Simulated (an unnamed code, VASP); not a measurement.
# InSe in two plane-wave programs, part 2 of 2

Aim: how closely do two programs agree when they are given the same cell, functional and k mesh? The cell is taken from a series of VASP runs on this material, whose earlier steps may have relaxed, scaled or displaced it; both programs get it as it stands.

VASP 6.6.1 and the unnamed code.

So far: The starting structure; the unnamed code: relaxation of cell and atoms, PBEsol.

## 3. VASP: relaxation of cell and atoms, PBEsol

Level of this step: PBEsol; plane waves and PAW (In_d, Se) (VASP).

The same cell, functional, mesh and smearing now go to VASP, with its own data sets and cutoff.

Lines of VASP's logs that name or quote its potential files are left out.

Contents of INCAR:

```
SYSTEM = InSe
PREC = Accurate
ENCUT = 450
EDIFF = 1E-07
NELM = 100
ISMEAR = 0
SIGMA = 0.03
LREAL = .FALSE.
ALGO = Normal
GGA = PS
NBANDS = 47
LORBIT = 11
LWAVE = .FALSE.
LCHARG = .FALSE.
KPAR = 4
IBRION = 2
NSW = 50
ISIF = 3
EDIFFG = -0.002
```

Contents of POSCAR:

```
InSe
1.0
    4.0122299081      0.0000000000      0.0000000000
   -2.0061149541      3.4746930263      0.0000000000
    0.0000000000      0.0000000000     16.8531916683
In Se
4 4
Direct
    0.3333333333      0.6666666667      0.0823725268
    0.3333333333      0.6666666667      0.9176274732
    0.0000000000      0.0000000000      0.4176347948
    0.0000000000      0.0000000000      0.5823652052
    0.3333333333      0.6666666667      0.3418245714
    0.3333333333      0.6666666667      0.6581754286
    0.6666666667      0.3333333333      0.1582028193
    0.6666666667      0.3333333333      0.8417971807
```

Contents of KPOINTS:

```
Automatic mesh
0
Gamma
6 6 2
0 0 0
```

Potentials, in the order of the species: In_d and Se (PBE family, release 64).

The run is started by

```sh
mpirun -np 4 vasp_std
```

Numbers of over 12 decimals in the logs are rounded to 6 here.

The log of the run:

```text
[banner, memory and clock lines left out]
running    4 mpi-ranks, on    1 nodes
 distrk:  each k-point on    1 cores,    4 groups
 distr:  one band on    1 cores,    1 groups

 POSCAR found type information on POSCAR InSe
 POSCAR found :  2 types and       8 ions
|                                                                             |
|               ----> ADVICE to this user running VASP <----                  |
|                                                                             |
|     You enforced a specific xc type in the INCAR file but a different       |
|     [... a line on the potential file left out ...]
|     I HOPE YOU KNOW WHAT YOU ARE DOING!                                     |
|                                                                             |

 LDA part: xc-table for (Slater+PW92), standard interpolation
 POSCAR, INCAR and KPOINTS ok, starting setup
 FFT: planning ... GRIDC
 FFT: planning ... GRID_SOFT
 FFT: planning ... GRID
 WAVECAR not read
 entering main loop
       N       E                     dE             d eps       ncg     rms          rms(c)
DAV:   1     0.745952228039E+03    0.74595E+03   -0.31390E+04  1316   0.163E+03
DAV:   2     0.802092448946E+02   -0.66574E+03   -0.64731E+03  1316   0.445E+02
DAV:   3    -0.251192912807E+02   -0.10533E+03   -0.10200E+03  1591   0.190E+02
DAV:   4    -0.318587512817E+02   -0.67395E+01   -0.66910E+01  1584   0.477E+01
DAV:   5    -0.321079459406E+02   -0.24919E+00   -0.24906E+00  1614   0.915E+00    0.992E+00
DAV:   6    -0.312391359699E+02    0.86881E+00   -0.14689E+00  1769   0.170E+01    0.562E+00
DAV:   7    -0.311848944652E+02    0.54242E-01   -0.90475E-01  1932   0.596E+00    0.133E+00
DAV:   8    -0.311763218696E+02    0.85726E-02   -0.99695E-02  1937   0.316E+00    0.975E-01
DAV:   9    -0.311767897784E+02   -0.46791E-03   -0.15855E-02  1540   0.506E-01    0.383E-01
DAV:  10    -0.311766697490E+02    0.12003E-03   -0.16695E-03  2145   0.416E-01    0.189E-01
DAV:  11    -0.311768389695E+02   -0.16922E-03   -0.70144E-04  1738   0.167E-01    0.527E-02
DAV:  12    -0.311768264755E+02    0.12494E-04   -0.69216E-05  1993   0.664E-02    0.287E-02
DAV:  13    -0.311768333483E+02   -0.68729E-05   -0.16269E-05  1864   0.206E-02    0.912E-03
DAV:  14    -0.311768334125E+02   -0.64158E-07   -0.27094E-06  1753   0.188E-02    0.266E-03
DAV:  15    -0.311768334652E+02   -0.52708E-07   -0.45915E-07  1369   0.305E-03
   1 F= -.31176833E+02 E0= -.31176833E+02  d E =-.311768E+02
 curvature:   0.00 expect dE= 0.000E+00 dE for cont linesearch  0.000E+00
 trial: gam= 0.00000 g(F)=  0.144E-05 g(S)=  0.322E-05 ort = 0.000E+00 (trialstep = 0.100E+01)
 search vector abs. value=  0.465E-05
 bond charge predicted
       N       E                     dE             d eps       ncg     rms          rms(c)
DAV:   1    -0.311768674351E+02   -0.34023E-04   -0.11287E-03  1825   0.350E-01    0.389E-02
DAV:   2    -0.311768427432E+02    0.24692E-04   -0.89797E-05  1752   0.116E-01    0.134E-02
DAV:   3    -0.311768376624E+02    0.50809E-05   -0.15986E-05  1888   0.440E-02    0.666E-03
DAV:   4    -0.311768368800E+02    0.78235E-06   -0.13697E-06  1609   0.655E-03    0.372E-03
DAV:   5    -0.311768361504E+02    0.72965E-06   -0.21328E-07  1072   0.677E-03    0.724E-04
DAV:   6    -0.311768360109E+02    0.13946E-06   -0.13781E-07   978   0.275E-03    0.462E-04
DAV:   7    -0.311768360015E+02    0.94115E-08   -0.27932E-08   924   0.129E-03
   2 F= -.31176836E+02 E0= -.31176836E+02  d E =-.253630E-05
 trial-energy change:   -0.000003  1 .order   -0.000002   -0.000005    0.000000
 step:   0.9866(harm=  0.9866)  dis= 0.00014  next Energy=   -31.176836 (dE=-0.229E-05)
 reached required accuracy - stopping structural energy minimisation
```

Hardware: 4 MPI ranks of Intel Xeon 6975P-C (Granite Rapids), shared host.

Parts of OUTCAR (step 3):

```text
ion  position               nearest neighbor table
   1  0.333  0.667  0.082-   7 2.65   7 2.65   7 2.65   2 2.78
   2  0.333  0.667  0.918-   8 2.65   8 2.65   8 2.65   1 2.78
   3  0.000  0.000  0.418-   5 2.65   5 2.65   5 2.65   4 2.78
   4  0.000  0.000  0.582-   6 2.65   6 2.65   6 2.65   3 2.78
   5  0.333  0.667  0.342-   3 2.65   3 2.65   3 2.65
   6  0.333  0.667  0.658-   4 2.65   4 2.65   4 2.65
   7  0.667  0.333  0.158-   1 2.65   1 2.65   1 2.65
   8  0.667  0.333  0.842-   2 2.65   2 2.65   2 2.65

  LATTYP: Found a hexagonal cell.
 ALAT       =     4.0122299081
 C/A-ratio  =     4.2004551220

 Subroutine GETGRP returns: Found 12 space group operations
 (whereof 12 operations were pure point group operations)

The static configuration has the point symmetry D_3h.

 Found     14 irreducible k-points:

   k-points           NKPTS =     14   k-points in BZ     NKDIM =     14   number of bands    NBANDS=     47

   dimension x,y,z NGX =    28 NGY =   28 NGZ =  120
   dimension x,y,z NGXF=    56 NGYF=   56 NGZF=  240

   ENCUT  =  450.0 eV  33.07 Ry    5.75 a.u.   6.94  6.94 29.15*2*pi/ulx,y,z

   NELECT =      76.0000    total number of electrons

 k-points in reciprocal lattice and weights: Automatic mesh
   0.00000000  0.00000000  0.00000000       0.014
   0.16666667  0.00000000  0.00000000       0.083
   0.33333333  0.00000000  0.00000000       0.083
   0.50000000  0.00000000  0.00000000       0.042
   0.16666667  0.16666667  0.00000000       0.083
   0.33333333  0.16666667  0.00000000       0.167
   0.33333333  0.33333333  0.00000000       0.028
   0.00000000  0.00000000  0.50000000       0.014
   0.16666667  0.00000000  0.50000000       0.083
[...]
0.33333333  0.16666667  0.50000000       0.167
   0.33333333  0.33333333  0.50000000       0.028

 average (electrostatic) potential at core
       1 -97.0716       2 -97.0716       3 -97.0658       4 -97.0658       5 -54.0829
       6 -54.0829       7 -54.0851       8 -54.0851

 E-fermi :   4.0552

 k-point     1 :       0.0000    0.0000    0.0000
  band No.  band energies     occupation
    ...
     34       2.7193      2.00000
     35       2.7193      2.00000
     36       2.8007      2.00000
     37       2.8007      2.00000
     38       3.9164      2.00000
     39       4.2550      0.00000
     40       5.5369      0.00000
     41       5.9082      0.00000
     42       5.9734      0.00000
     43       8.1281      0.00000
    ...

 k-point     2 :       0.1667    0.0000    0.0000
  band No.  band energies     occupation
    ...
     34       2.3239      2.00000
     35       2.4291      2.00000
     36       2.5495      2.00000
     37       2.8095      2.00000
     38       3.6830      2.00000
     39       5.5093      0.00000
     40       6.0092      0.00000
     41       6.5384      0.00000
     42       6.6762      0.00000
     43       7.5407      0.00000
    ...

 k-point     3 :       0.3333    0.0000    0.0000
  band No.  band energies     occupation
    ...
     34       1.9176      2.00000
     35       1.9348      2.00000
     36       2.0957      2.00000
     37       2.6451      2.00000
     38       2.9184      2.00000
     39       5.3339      0.00000
     40       5.5378      0.00000
     41       5.9456      0.00000
     42       5.9535      0.00000
     43       7.6147      0.00000
    ...

  Total       -0.0032592     -0.0032592     -0.0007536      0.0000000      0.0000000     -0.0000000
  in kB       -0.0222200     -0.0222200     -0.0051380      0.0000000      0.0000000     -0.0000000
  external PRESSURE =      -0.0165260 kB  Pullay stress =       0.0000000 kB

  energy-cutoff  :      450.00
  volume of cell :      235.00
      direct lattice vectors                 reciprocal lattice vectors
     4.012398782 -0.000000000  0.000000000     0.249227471  0.143891547 -0.000000000
    -2.006199391  3.474839276 -0.000000000     0.000000000  0.287783095 -0.000000000
     0.000000000  0.000000000 16.855313718     0.000000000  0.000000000  0.059328472

 POSITION                                       TOTAL-FORCE (eV/Angst)
 -----------------------------------------------------------------------------------
     -0.00000      2.31656      1.38845         0.000000      0.000000      0.000131
     -0.00000      2.31656     15.46686         0.000000     -0.000000     -0.000131
      4.01240     -0.00000      7.03922        -0.000000      0.000000     -0.000915
      4.01240     -0.00000      9.81609        -0.000000     -0.000000      0.000915
     -0.00000      2.31656      5.76146        -0.000000      0.000000     -0.000571
     -0.00000      2.31656     11.09385         0.000000     -0.000000      0.000571
      2.00620      1.15828      2.66661        -0.000000      0.000000     -0.000829
      2.00620      1.15828     14.18871         0.000000      0.000000      0.000829
 -----------------------------------------------------------------------------------
    total drift:                                0.000001     -0.000001     -0.000000

  FREE ENERGIE OF THE ION-ELECTRON SYSTEM (eV)
  ---------------------------------------------------
  free  energy   TOTEN  =       -31.1768360015 eV

  energy  without entropy=      -31.1768360015  energy(sigma->0) =      -31.17683600

 reached required accuracy - stopping structural energy minimisation

 total charge
# of ion       s       p       d       tot
------------------------------------------
    1        0.858   0.674   9.885  11.416
    2        0.858   0.674   9.885  11.416
    3        0.859   0.675   9.885  11.418
    4        0.859   0.675   9.885  11.418
    5        1.474   2.323   0.023   3.820
    6        1.474   2.323   0.023   3.820
    7        1.475   2.323   0.023   3.820
    8        1.475   2.323   0.023   3.820
--------------------------------------------------
tot          9.331  11.988  39.631  60.950

[... 3 further parts left out ...]
```

CONTCAR:

```
InSe
   1.00000000000000
     4.0123987822338849   -0.0000000000000024    0.0000000000000000
    -2.0061993911669465    3.4748392755899955   -0.0000000000000000
     0.0000000000000000    0.0000000000000000   16.8553137179390298
  In              Se
     4     4
Direct
     0.3333333332999970    0.6666666667000030    0.0823747415763295
     0.3333333332999970    0.6666666667000030    0.9176252584236705
     1.0000000000000000    0.0000000000000000    0.4176262786241329
     1.0000000000000000    0.0000000000000000    0.5823737213758671
     0.3333333332999970    0.6666666667000030    0.3418185795884563
     0.3333333332999970    0.6666666667000030    0.6581814204115437
     0.6666666667000030    0.3333333332999970    0.1582057436446688
     0.6666666667000030    0.3333333332999970    0.8417942563553312
```

The run keeps the 12 symmetry operations of its start, so it cannot find a distortion of lower symmetry.

## 4. Comparison

Known differences besides the potentials themselves: both relaxations stop at a tolerance, which leaves soft axes loose, and VASP keeps its plane-wave basis; the data sets hold 116 valence electrons in the unnamed code (default PAW (the set named soft_2) files) and 76 in VASP; the cutoff is 420 eV in the unnamed code and 450 eV in VASP; the unnamed code makes its cores anew for this functional, VASP keeps those of its PBE data sets; VASP leaves aspherical gradient terms in its spheres out (LASPH is not set), the unnamed code keeps them; the unnamed code adds a Pulay correction to the stress that steers its cell, VASP none. Total energies have different zeros and are not compared.

Both answers:

```
                                         quantity  unnamed   VASP  difference
                                      volume (Å³)  234.74  235.00     -0.11 %
edge a after relaxation, in the typed setting (Å)   4.011   4.012     -0.04 %
edge c after relaxation, in the typed setting (Å)  16.852  16.855     -0.02 %
```

The walks stopped with 0.00 GPa left in the unnamed code and 0.00 GPa in VASP; each walk ends within a tolerance, so the volume difference is uncertain by about these residues over the bulk modulus, most in soft cells.

## 5. The unnamed code: relaxation of cell and atoms, PBE

The relaxed volume is the usual yardstick between codes: its relative difference is about their pressure difference at one cell divided by the bulk modulus. The cell compared in this pair holds 269.28 Å³, against 234.95 Å³ for the pair before.

The cell is taken from a series of VASP runs on this material, whose earlier steps may have relaxed, scaled or displaced it; both programs get it as it stands.

Contents of input.yaml:

```yaml
crystal:
  lattice:
    - [4.0899727526, 0.0, 0.0]
    - [-2.0449863763, 3.5420203046, 0.0]
    - [0.0, 0.0, 18.5880695857]
  atoms:
    - { symbol: In, position: [0.3333333333, 0.6666666667, 0.0760259002] }
    - { symbol: In, position: [0.3333333333, 0.6666666667, 0.9239740998] }
    - { symbol: In, position: [0.0, 0.0, 0.4239856296] }
    - { symbol: In, position: [0.0, 0.0, 0.5760143704] }
    - { symbol: Se, position: [0.3333333333, 0.6666666667, 0.3554642873] }
    - { symbol: Se, position: [0.3333333333, 0.6666666667, 0.6445357127] }
    - { symbol: Se, position: [0.6666666667, 0.3333333333, 0.1445518206] }
    - { symbol: Se, position: [0.6666666667, 0.3333333333, 0.8554481794] }
hamiltonian:
  xc: pbe
  pseudopotentials: { kind: paw }
kpoints:
  mp_grid: { grid: [6, 6, 2] }
scf:
  occupations: { method: gaussian, width: 0.03 }
relax:
  f_tol: 0.01
  max_steps: 60
  cell: { stress_tol: 0.05 }
output:
  forces: true
  stress: true
```

The run is started by

```sh
dft run input.yaml --threads 4 --pin off --max-ram 9216MiB --backend cpu --events-out ev --progress --plain --runs-dir out
```

The log of the run:

```text
[...]
Crystal: 8 atoms, lattice volume = 269.281 Å³
Basis set: ecut = 420 eV, 5211 PW (Γ), exchange–correlation on 60×60×250 points (8 copies of the dense FFT grid, shifted against one another)
Bands: 70, of which v1, the nominal top of the filled ones, is band 58 counted from 1 (57 counted from 0)
Symmetry: 12 space group operations
[...]
k-points: 14 of 72 (time reversal used)
[...]
- [4.089312, 0.0, 0.0]
    - [-2.044656, 3.541448, 0.0]
    - [0.0, 0.0, 18.590273]
  atoms:
    - { symbol: In, position: [0.333333, 0.666667, 0.076008] }
    - { symbol: In, position: [0.333333, 0.666667, 0.923992] }
[...]
- { symbol: Se, position: [0.333333, 0.666667, 0.355583] }
    - { symbol: Se, position: [0.333333, 0.666667, 0.644417] }
    - { symbol: Se, position: [0.666667, 0.333333, 0.144415] }
    - { symbol: Se, position: [0.666667, 0.333333, 0.855585] }
[key lines of the parts left out:]
SCF converged after 3 iterations
Free energy (F): -44271.891209 eV
Fermi energy:    5.666028 eV
P = ⅓ Tr σ = -0.0006 GPa (-0.006 kbar)
```

It took 19 s on 4 threads of Arm Neoverse V1, shared host; peak memory 0.79 GiB.

## 6. VASP: relaxation of cell and atoms, PBE

The same cell, functional, mesh and smearing now go to VASP, with its own data sets and cutoff.

INCAR: that of step 3 with these lines changed.

```diff
@@ -9,3 +9,3 @@
 ALGO = Normal
-GGA = PS
+GGA = PE
 NBANDS = 47
```

Contents of POSCAR:

```
InSe
1.0
    4.0899727526      0.0000000000      0.0000000000
   -2.0449863763      3.5420203046      0.0000000000
    0.0000000000      0.0000000000     18.5880695857
In Se
4 4
Direct
    0.3333333333      0.6666666667      0.0760259002
    0.3333333333      0.6666666667      0.9239740998
    0.0000000000      0.0000000000      0.4239856296
    0.0000000000      0.0000000000      0.5760143704
    0.3333333333      0.6666666667      0.3554642873
    0.3333333333      0.6666666667      0.6445357127
    0.6666666667      0.3333333333      0.1445518206
    0.6666666667      0.3333333333      0.8554481794
```

KPOINTS is that of step 3.

The run is started by

```sh
mpirun -np 4 vasp_std
```

The log of the run:

```text
[banner, memory and clock lines left out]
running    4 mpi-ranks, on    1 nodes
[...]
LDA part: xc-table for (Slater+PW92), standard interpolation
 POSCAR, INCAR and KPOINTS ok, starting setup
[...]
entering main loop
       N       E                     dE             d eps       ncg     rms          rms(c)
DAV:   1     0.729342796569E+03    0.72934E+03   -0.31155E+04  1316   0.156E+03
DAV:   2     0.805179781631E+02   -0.64882E+03   -0.62941E+03  1331   0.421E+02
DAV:   3    -0.227156083843E+02   -0.10323E+03   -0.10040E+03  1631   0.185E+02
DAV:   4    -0.291453274755E+02   -0.64297E+01   -0.63892E+01  1576   0.471E+01
[...]
DAV:  16    -0.284337006262E+02   -0.13243E-06   -0.96510E-08  1128   0.252E-03    0.682E-04
DAV:  17    -0.284337007338E+02   -0.10763E-06   -0.29835E-08   969   0.150E-03    0.263E-04
DAV:  18    -0.284337007361E+02   -0.23047E-08   -0.13308E-08   952   0.119E-03
   1 F= -.28433701E+02 E0= -.28433701E+02  d E =-.284337E+02
[...]
N       E                     dE             d eps       ncg     rms          rms(c)
DAV:   1    -0.284337051713E+02   -0.44375E-05   -0.26995E-04  2058   0.133E-01    0.144E-02
DAV:   2    -0.284337026024E+02    0.25689E-05   -0.11923E-05  1840   0.381E-02    0.470E-03
DAV:   3    -0.284337018321E+02    0.77034E-06   -0.17814E-06  1760   0.145E-02    0.225E-03
DAV:   4    -0.284337014592E+02    0.37286E-06   -0.10425E-07   945   0.235E-03    0.108E-03
DAV:   5    -0.284337010710E+02    0.38829E-06   -0.56885E-08   945   0.157E-03    0.294E-04
DAV:   6    -0.284337010186E+02    0.52371E-07   -0.17068E-08   938   0.111E-03
   2 F= -.28433701E+02 E0= -.28433701E+02  d E =-.282483E-06
 trial-energy change:   -0.000000  1 .order   -0.000000   -0.000001    0.000000
 step:   0.9024(harm=  0.9024)  dis= 0.00010  next Energy=   -28.433701 (dE=-0.500E-06)
 reached required accuracy - stopping structural energy minimisation
```

OUTCAR, selected parts (step 6):

```text
  Total       -0.0050160     -0.0050160      0.0009306      0.0000000     -0.0000000      0.0000000
  in kB       -0.0298419     -0.0298419      0.0055364      0.0000000     -0.0000000      0.0000000
  external PRESSURE =      -0.0180491 kB  Pullay stress =       0.0000000 kB

 POSITION                                       TOTAL-FORCE (eV/Angst)
 -----------------------------------------------------------------------------------
     -0.00000      2.36139      1.41312        -0.000000      0.000000     -0.000380
     -0.00000      2.36139     17.17565         0.000000     -0.000000      0.000380
     -2.04503      3.54209      7.88142         0.000000     -0.000000     -0.000261
      0.00000      0.00000     10.70734         0.000000     -0.000000      0.000261
     -0.00000      2.36139      6.60758         0.000000     -0.000000      0.000065
     -0.00000      2.36139     11.98118         0.000000     -0.000000     -0.000065
      2.04503      1.18070      2.68704         0.000000     -0.000000     -0.001204
      2.04503      1.18070     15.90172        -0.000000     -0.000000      0.001204
 -----------------------------------------------------------------------------------
    total drift:                               -0.000002      0.000001     -0.000000

  FREE ENERGIE OF THE ION-ELECTRON SYSTEM (eV)
  ---------------------------------------------------
  free  energy   TOTEN  =       -28.4337010186 eV

  energy  without entropy=      -28.4337010186  energy(sigma->0) =      -28.43370102

[... 2 parts as in an earlier step ...]

[... 2 further parts left out ...]
[key lines of the parts left out:]
E-fermi :   2.7083
```

## 7. Comparison

Both answers:

```
                                         quantity  unnamed   VASP  difference
                                      volume (Å³)  269.23  269.30     -0.03 %
edge a after relaxation, in the typed setting (Å)   4.089   4.090     -0.02 %
edge c after relaxation, in the typed setting (Å)  18.590  18.589     +0.01 %
```

The walks stopped with 0.00 GPa left in the unnamed code and 0.00 GPa in VASP; each walk ends within a tolerance, so the volume difference is uncertain by about these residues over the bulk modulus, most in soft cells.

## 8. What came out

| Property | Result |
| --- | --- |
| difference in volume (relaxation of cell and atoms, PBEsol) | -0.11 % |
| difference in volume (relaxation of cell and atoms, PBE) | -0.028 % |

**Reading.** The difference in volume is -0.11 % (relaxation of cell and atoms, PBEsol), within the 1.2 % picked in this series as the mark of a large difference, as far as the stopping tolerances let one tell. How closely two codes agree says nothing of how well the functional describes the real material.

[Lines on the potential files, build, host, timing and source positions are cut from VASP's logs without a mark.]

[Logs are printed without paths, hosts, clocks, repeated set-up lines and the standing remarks that a program may print on its own settings, such as how far it seeks lower states.]

[Hosts, paths, dates, database ids (printed as entryN), source tags and the programs' standing remarks are cut or masked in the printed files.]
